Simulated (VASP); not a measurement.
# CsVBr3 (P6_3/mmc) in VASP: a series of runs

CsVBr3 is run at these levels: PBEsol+U; tasks: single point.

All numbers are computed with VASP 6.6.1; they aren't measurements. Logs are shortened: lines on timing, memory, paths and dates and some standing lists are left out, and cuts for length are marked.

## Step 1: The cell of the first run

Symmetry: P6_3/mmc, No. 194, hexagonal system. Conventional cell: a = 7.570 Å, b = 7.570 Å, c = 6.320 Å, α = 90.00°, β = 90.00°, γ = 120.00°. Within 5.0 Å of Cs (site symmetry -6m2) lie 12 Br at 3.79 to 3.89 Å and 6 V at 4.65 Å. V (site symmetry -3m) has 6 Br at 2.63 Å and 2 V at 3.16 Å within 3.5 Å. Within 4.0 Å of Br (site symmetry mm2) lie 2 V at 2.63 Å and 8 Br at 3.63 to 3.94 Å and 4 Cs at 3.79 to 3.89 Å.

## Step 2: Single point, PBEsol+U, collinear spin, ferromagnetic start

INCAR

```
PREC = Accurate ; ENCUT = 520
EDIFF = 1E-6 ; ISMEAR = 0
SIGMA = 0.05 ; LREAL = F
LASPH = T ; NELM = 150
ALGO = Normal ; ISIF = 2
LWAVE = F ; LCHARG = F
ISPIN = 2 ; MAGMOM = 0 0 2.82 2.82 -0.01 -0.01 -0.01 -0.01 -0.01 -0.01
LORBIT = 11 ; LMAXMIX = 4
LDAU = T ; LDAUTYPE = 2
LDAUL = -1 2 -1 ; LDAUU = 0 3 0
LDAUJ = 0 0 0 ; LDAUPRINT = 1
GGA = PS ; NBANDS = 58
```

KPOINTS

```
Automatic mesh
0
Gamma
  3 3 3
```

POSCAR

```
CsVBr3
1.0
    7.5699989100      0.0000000000      0.0000000000
   -3.7849994500      6.5558113600      0.0000000000
    0.0000000000      0.0000000000      6.3199999200
Cs V Br
2 2 6
Direct
    0.3333333333      0.6666666667      0.7500000000
    0.6666666667      0.3333333333      0.2500000000
    0.0000000000      0.0000000000      0.0000000000
    0.0000000000      0.0000000000      0.5000000000
    0.1600000000      0.3200000000      0.2500000000
    0.8400000000      0.1600000000      0.7500000000
    0.6800000000      0.8400000000      0.2500000000
    0.8400000000      0.6800000000      0.7500000000
    0.1600000000      0.8400000000      0.2500000000
    0.3200000000      0.1600000000      0.7500000000
```

Potentials or basis: VASP PAW PBE potentials, release 64 (Cs_sv, V_sv, Br).

On the command line:

```bash
cat potpaw_PBE.64/Cs_sv/POTCAR potpaw_PBE.64/V_sv/POTCAR potpaw_PBE.64/Br/POTCAR > POTCAR
mpirun -np 1 vasp_std > vasp.out
```

OUTCAR:

```text
PREC = Accurate
   ENCUT = 520
   EDIFF = 1E-6
   ISMEAR = 0
   LREAL = F
   LASPH = T
   NELM = 150
   ISIF = 2
   ISPIN = 2
   LORBIT = 11
   GGA = PS

 ion  position               nearest neighbor table
   1  0.333  0.667  0.750-
   2  0.667  0.333  0.250-
   3  0.000  0.000  0.000-   6 2.63   9 2.63   8 2.63   5 2.63   7 2.63  10 2.63
   4  0.000  0.000  0.500-   6 2.63   9 2.63   8 2.63   5 2.63   7 2.63  10 2.63
   5  0.160  0.320  0.250-   3 2.63   4 2.63
   6  0.840  0.160  0.750-   3 2.63   4 2.63
   7  0.680  0.840  0.250-   3 2.63   4 2.63
   8  0.840  0.680  0.750-   3 2.63   4 2.63
   9  0.160  0.840  0.250-   3 2.63   4 2.63
  10  0.320  0.160  0.750-   3 2.63   4 2.63

  LATTYP: Found a hexagonal cell.
 ALAT       =     7.5699989100
 C/A-ratio  =     0.8348746143

  Lattice vectors:

 A1 = (   7.5699989100,   0.0000000000,   0.0000000000)
 A2 = (  -3.7849994500,   6.5558113600,   0.0000000000)
 A3 = (   0.0000000000,   0.0000000000,   6.3199999200)

Analysis of symmetry for initial positions (statically):
=====================================================================
 Subroutine PRICEL returns:
 Original cell was already a primitive cell.

 Routine SETGRP: Setting up the symmetry group for a
 hexagonal supercell.

 Subroutine GETGRP returns: Found 24 space group operations
 (whereof 12 operations were pure point group operations)
 out of a pool of 24 trial point group operations.

The static configuration has the point symmetry D_3d.
 The point group associated with its full space group is D_6h.

Analysis of symmetry for dynamics (positions and initial velocities):
=====================================================================
 Subroutine PRICEL returns:
 Original cell was already a primitive cell.

 Routine SETGRP: Setting up the symmetry group for a
 hexagonal supercell.

 Subroutine GETGRP returns: Found 24 space group operations
 (whereof 12 operations were pure point group operations)
 out of a pool of 24 trial point group operations.

The dynamic configuration has the point symmetry D_3d.
 The point group associated with its full space group is D_6h.

Analysis of structural, dynamic, and magnetic symmetry:
=====================================================================
 Subroutine PRICEL returns:
 Original cell was already a primitive cell.

 Routine SETGRP: Setting up the symmetry group for a
 hexagonal supercell.

 Subroutine GETGRP returns: Found 24 space group operations
 (whereof 12 operations were pure point group operations)
 out of a pool of 24 trial point group operations.

The overall configuration has the point symmetry D_3d.
 The point group associated with its full space group is D_6h.

 Subroutine INISYM returns: Found 24 space group operations
 (whereof 12 operations are pure point group operations),
 and found     1 'primitive' translations

----------------------------------------------------------------------------------------

                                     Primitive cell

  volume of cell :     313.6457

  direct lattice vectors                    reciprocal lattice vectors
     7.569998910  0.000000000  0.000000000     0.132100415  0.076268210  0.000000000
    -3.784999450  6.555811360  0.000000000     0.000000000  0.152536421  0.000000000
     0.000000000  0.000000000  6.319999920     0.000000000  0.000000000  0.158227850

  length of vectors
     7.569998910  7.569998905  6.319999920     0.152536421  0.152536421  0.158227850

  position of ions in fractional coordinates (direct lattice)
     0.333333333  0.666666667  0.750000000
     0.666666667  0.333333333  0.250000000
[... 147 lines left out ...]
  o =  0.8723  v =  0.6987  0.2981 -0.0000  0.4980  0.4182  0.0000  0.0000  0.0000  0.0000  0.0000      0.0000  0.0000  0.0000  0.0000  0.0000  0.0000  0.0000  0.0000  0.0000  0.0000

atom =   4  type =  2  l = 2

 onsite density matrix

spin component  1

  0.6228  0.0000 -0.0000 -0.3501  0.0000
  0.0000  0.3811  0.0000  0.0000 -0.3501
 -0.0000  0.0000  0.8706  0.0000 -0.0000
 -0.3501  0.0000  0.0000  0.3811 -0.0000
  0.0000 -0.3501 -0.0000 -0.0000  0.6228

spin component  2

  0.0376 -0.0000 -0.0000  0.0333 -0.0000
 -0.0000  0.0649 -0.0000  0.0000  0.0333
 -0.0000 -0.0000  0.0176 -0.0000 -0.0000
  0.0333  0.0000 -0.0000  0.0649  0.0000
 -0.0000  0.0333 -0.0000  0.0000  0.0376

 occupancies and eigenvectors

  o =  0.0153  v =  0.0000  0.0000  0.0000  0.0000  0.0000  0.4266  0.4778  0.0000 -0.2860 -0.7127      0.0000  0.0000  0.0000  0.0000  0.0000  0.0000  0.0000  0.0000  0.0000  0.0000
  o =  0.0153  v =  0.0000  0.0000  0.0000  0.0000  0.0000  0.7127 -0.2860  0.0000 -0.4778  0.4266      0.0000  0.0000  0.0000  0.0000  0.0000  0.0000  0.0000  0.0000  0.0000  0.0000
  o =  0.0176  v =  0.0000  0.0000  0.0000  0.0000  0.0000  0.0000 -0.0000 -1.0000 -0.0000  0.0000      0.0000  0.0000  0.0000  0.0000  0.0000  0.0000  0.0000  0.0000  0.0000  0.0000
  o =  0.0872  v =  0.0000  0.0000  0.0000  0.0000  0.0000  0.2860 -0.7127 -0.0000  0.4266 -0.4778      0.0000  0.0000  0.0000  0.0000  0.0000  0.0000  0.0000  0.0000  0.0000  0.0000
  o =  0.0872  v =  0.0000  0.0000  0.0000  0.0000  0.0000 -0.4778 -0.4266  0.0000 -0.7127 -0.2860      0.0000  0.0000  0.0000  0.0000  0.0000  0.0000  0.0000  0.0000  0.0000  0.0000
  o =  0.1316  v =  0.2981 -0.6987  0.0000  0.4182 -0.4980  0.0000  0.0000  0.0000  0.0000  0.0000      0.0000  0.0000  0.0000  0.0000  0.0000  0.0000  0.0000  0.0000  0.0000  0.0000
  o =  0.1316  v = -0.4980 -0.4182 -0.0000 -0.6987 -0.2981  0.0000  0.0000  0.0000  0.0000  0.0000      0.0000  0.0000  0.0000  0.0000  0.0000  0.0000  0.0000  0.0000  0.0000  0.0000
  o =  0.8706  v = -0.0000  0.0000 -1.0000  0.0000 -0.0000  0.0000  0.0000  0.0000  0.0000  0.0000      0.0000  0.0000  0.0000  0.0000  0.0000  0.0000  0.0000  0.0000  0.0000  0.0000
  o =  0.8723  v =  0.4182  0.4980 -0.0000 -0.2981 -0.6987  0.0000  0.0000  0.0000  0.0000  0.0000      0.0000  0.0000  0.0000  0.0000  0.0000  0.0000  0.0000  0.0000  0.0000  0.0000
  o =  0.8723  v =  0.6987 -0.2981 -0.0000 -0.4980  0.4182  0.0000  0.0000  0.0000  0.0000  0.0000      0.0000  0.0000  0.0000  0.0000  0.0000  0.0000  0.0000  0.0000  0.0000  0.0000

 number of electron      85.9999993 magnetization       6.0002185

 Free energy of the ion-electron system (eV)
  ---------------------------------------------------
  ext. energy  EPLUGINS =         0.00000000
  ---------------------------------------------------
  free energy    TOTEN  =       -41.97002501 eV

  energy without entropy =      -41.97002501  energy(sigma->0) =      -41.97002501

 E-fermi :   2.6607     XC(G=0):  -8.6708

 val. band max:        2.3992809664   @ k =   0.3333   0.3333   0.0000
 cond. band min:       4.5464941408   @ k =   0.0000   0.0000   0.0000
 fundamental gap:      2.1472131744
 Fermi energy:         2.6607238250

 spin component 1

 k-point     1 :       0.0000    0.0000    0.0000
  band No.  band energies     occupation
      1     -61.8061      1.00000
      2     -61.7977      1.00000
      3     -35.8834      1.00000
      4     -35.8080      1.00000
      5     -35.8080      1.00000
      6     -35.7956      1.00000
[... 337 lines left out ...]
     54       7.3552      0.00000
     55       7.5476      0.00000
 Fermi energy:         2.6607238250

 spin component 2

 k-point     1 :       0.0000    0.0000    0.0000
  band No.  band energies     occupation
      1     -59.2311      1.00000
      2     -59.2223      1.00000
      3     -33.3360      1.00000
      4     -33.2547      1.00000
      5     -33.2547      1.00000
      6     -33.2396      1.00000
[... 337 lines left out ...]
     54       7.7221      0.00000
     55       8.0004      0.00000
 [bands above 55 left out]

------------------------ aborting loop because EDIFF is reached ----------------------------------------

  FORCE on cell =-STRESS in cart. coord.  units (eV):
  Direction    XX          YY          ZZ          XY          YZ          ZX
  --------------------------------------------------------------------------------------
  -------------------------------------------------------------------------------------
  Total        0.4691325      0.4691325      2.3052984      0.0000000      0.0000000     -0.0000000
  in kB        2.3964409      2.3964409     11.7760160      0.0000000      0.0000000     -0.0000000
  external PRESSURE =       5.5229659 kB  Pullay stress =       0.0000000 kB

 VOLUME and BASIS-vectors are now :
 -----------------------------------------------------------------------------
  energy-cutoff  :      520.00
  volume of cell :      313.65
      direct lattice vectors                 reciprocal lattice vectors
     7.569998910  0.000000000  0.000000000     0.132100415  0.076268210  0.000000000
    -3.784999450  6.555811360  0.000000000     0.000000000  0.152536421  0.000000000
     0.000000000  0.000000000  6.319999920     0.000000000  0.000000000  0.158227850

 POSITION                                       TOTAL-FORCE (eV/Angst)
 -----------------------------------------------------------------------------------
      0.00000      4.37054      4.74000        -0.000000      0.000000      0.000000
      3.78500      2.18527      1.58000        -0.000000      0.000000     -0.000000
      0.00000      0.00000      0.00000        -0.000000      0.000000     -0.000000
      0.00000      0.00000      3.16000        -0.000000      0.000000     -0.000000
      0.00000      2.09786      1.58000         0.000000      0.139055      0.000000
      5.75320      1.04893      4.74000        -0.120425      0.069528     -0.000000
      1.96820      5.50688      1.58000        -0.120425     -0.069528     -0.000000
      3.78500      4.45795      4.74000        -0.000000     -0.139055     -0.000000
     -1.96820      5.50688      1.58000         0.120425     -0.069528      0.000000
      1.81680      1.04893      4.74000         0.120425      0.069528      0.000000
 -----------------------------------------------------------------------------------
    total drift:                               -0.000000      0.000000      0.000000

  FREE ENERGIE OF THE ION-ELECTRON SYSTEM (eV)
  ---------------------------------------------------
  free  energy   TOTEN  =       -41.9700250068 eV

  energy  without entropy=      -41.9700250068  energy(sigma->0) =      -41.97002501

 total charge

# of ion       s       p       d       tot
------------------------------------------
    1        1.842   4.694   0.023   6.559
    2        1.842   4.694   0.023   6.559
    3        2.162   6.113   3.080  11.354
    4        2.162   6.113   3.080  11.354
    5        1.598   3.274   0.015   4.886
    6        1.598   3.274   0.015   4.886
    7        1.598   3.274   0.015   4.886
    8        1.598   3.274   0.015   4.886
    9        1.598   3.274   0.015   4.886
   10        1.598   3.274   0.015   4.886
--------------------------------------------------
tot         17.593  41.255   6.294  65.142

 magnetization (x)

# of ion       s       p       d       tot
------------------------------------------
    1        0.000  -0.000   0.000   0.000
    2        0.000  -0.000   0.000   0.000
    3        0.021   0.018   2.644   2.683
    4        0.021   0.018   2.644   2.683
    5       -0.001  -0.015   0.006  -0.010
    6       -0.001  -0.015   0.006  -0.010
    7       -0.001  -0.015   0.006  -0.010
    8       -0.001  -0.015   0.006  -0.010
    9       -0.001  -0.015   0.006  -0.010
   10       -0.001  -0.015   0.006  -0.010
--------------------------------------------------
tot          0.036  -0.056   5.324   5.304
```

Wall time 2.4 min (1 thread of Intel Xeon 6975P-C (Granite Rapids), shared host); peak memory 0.59 GiB.

What came out:

```yaml
Free_energy: -41.9700 eV
Pressure: 0.6 GPa
Largest_force: 0.139 eV/Å
Band_gap_on_the_k_mesh: 2.15 eV
Net_moment: 6.00 μB per cell
Site_moments: Cs +0.00; V +2.68; Br -0.01 μB
Valence_electrons_inside_the_program's_atomic_spheres: Cs 6.56; V 11.35; Br 4.89
```

Forces on the atoms (eV/Å):
```
Cs   0.000  0.000  0.000
Cs   0.000  0.000  0.000
V    0.000  0.000  0.000
V    0.000  0.000  0.000
Br   0.000  0.139  0.000
Br  -0.120  0.070  0.000
Br  -0.120 -0.070  0.000
Br   0.000 -0.139  0.000
Br   0.120 -0.070  0.000
Br   0.120  0.070  0.000
```

Stress tensor (GPa, compression positive):
```
0.24 0.00 0.00
0.00 0.24 0.00
0.00 0.00 1.18
```

Levels at points of the mesh, in eV from the valence-band top:
Spin up:
| k point | band 44 | band 45 | band 46 | band 47 | band 48 | band 49 |
| --- | --- | --- | --- | --- | --- | --- |
| (0.00, 0.00, 0.00) | -0.67 | -0.67 | 0.00 | 2.25 | 2.25 | 2.57 |
Spin down:
```csv
k point,band 36,band 37,band 38,band 39,band 40,band 41,band 42,band 43,band 44,band 45
"(0.00, 0.00, 0.00)",-2.60,-2.22,-2.19,-2.19,-1.88,2.15,2.79,3.01,3.01,3.28
```

Eigenvalues of the final occupation matrices:
```
    site  spin  trace               eigenvalues
site 3 d     1   2.88  0.13 0.13 0.87 0.87 0.87
site 3 d     2   0.22  0.02 0.02 0.02 0.09 0.09
site 4 d     1   2.88  0.13 0.13 0.87 0.87 0.87
site 4 d     2   0.22  0.02 0.02 0.02 0.09 0.09
```

Caveat: the PAW data sets were made with another functional, which shifts forces and pressure a little; spin-orbit coupling is left out, which moves the levels of the heavy elements. A k mesh can miss the band edges.

## Step 3: Single point, PBEsol+U, collinear spin, ferromagnetic start

INCAR

```
PREC = Accurate
ENCUT = 520
EDIFF = 1E-6
ISMEAR = 0
SIGMA = 0.05
LREAL = False
LASPH = True
NELM = 150
ALGO = Normal
ISIF = 2
LWAVE = False
LCHARG = False
ISPIN = 2
MAGMOM = 0 0 1.5 1.5 0 0 0 0 0 0
LORBIT = 11
NUPDOWN = 3.0
LMAXMIX = 4
LDAU = True
LDAUTYPE = 2
LDAUL = -1 2 -1
LDAUU = 0 3 0
LDAUJ = 0 0 0
LDAUPRINT = 1
GGA = PS
NBANDS = 58
```

KPOINTS

```
regular mesh
0
Gamma
  3 3 3
```

POSCAR is that of step 2.

Potentials or basis: VASP PAW PBE potentials, release 64 (Cs_sv, V_sv, Br).

On the command line:

```bash
cat potpaw_PBE.64/Cs_sv/POTCAR potpaw_PBE.64/V_sv/POTCAR potpaw_PBE.64/Br/POTCAR > POTCAR
mpirun -np 1 vasp_std > vasp.out
```

It took 2.3 min on 1 thread of Intel Xeon 6975P-C (Granite Rapids), shared host; peak memory 0.6 GiB.

The run converged. Its results:

```
Free energy                                           : -40.1203 eV
Pressure                                              : -0.6 GPa
Largest force                                         : 0.008 eV/Å
Net moment                                            : 3.00 μB per cell
Site moments                                          : Cs +0.00; V +1.38; Br -0.01 μB
Valence electrons inside the program's atomic spheres : Cs 6.56; V 11.31; Br 4.88
```

Forces on the atoms (eV/Å):
```
Cs   0.000  0.000  0.000
Cs   0.000  0.000  0.000
V    0.000  0.000  0.000
V    0.000  0.000  0.000
Br   0.000  0.008  0.000
Br  -0.007  0.004  0.000
Br  -0.007 -0.004  0.000
Br   0.000 -0.008  0.000
Br   0.007 -0.004  0.000
Br   0.007  0.004  0.000
```

Stress tensor (GPa, compression positive):
```
-0.21  0.00  0.00
 0.00 -0.21  0.00
 0.00  0.00 -1.49
```

Eigenvalues of the final occupation matrices:
```
    site  spin  trace               eigenvalues
site 3 d     1   2.21  0.13 0.13 0.21 0.87 0.87
site 3 d     2   0.85  0.02 0.02 0.10 0.10 0.61
site 4 d     1   2.21  0.13 0.13 0.21 0.87 0.87
site 4 d     2   0.85  0.02 0.02 0.10 0.10 0.61
```

Caveat: the PAW data sets were made with another functional, which shifts forces and pressure a little; spin-orbit coupling is left out, which moves the levels of the heavy elements; the total moment is fixed, so each spin has its own Fermi level and the state may be an excited one.
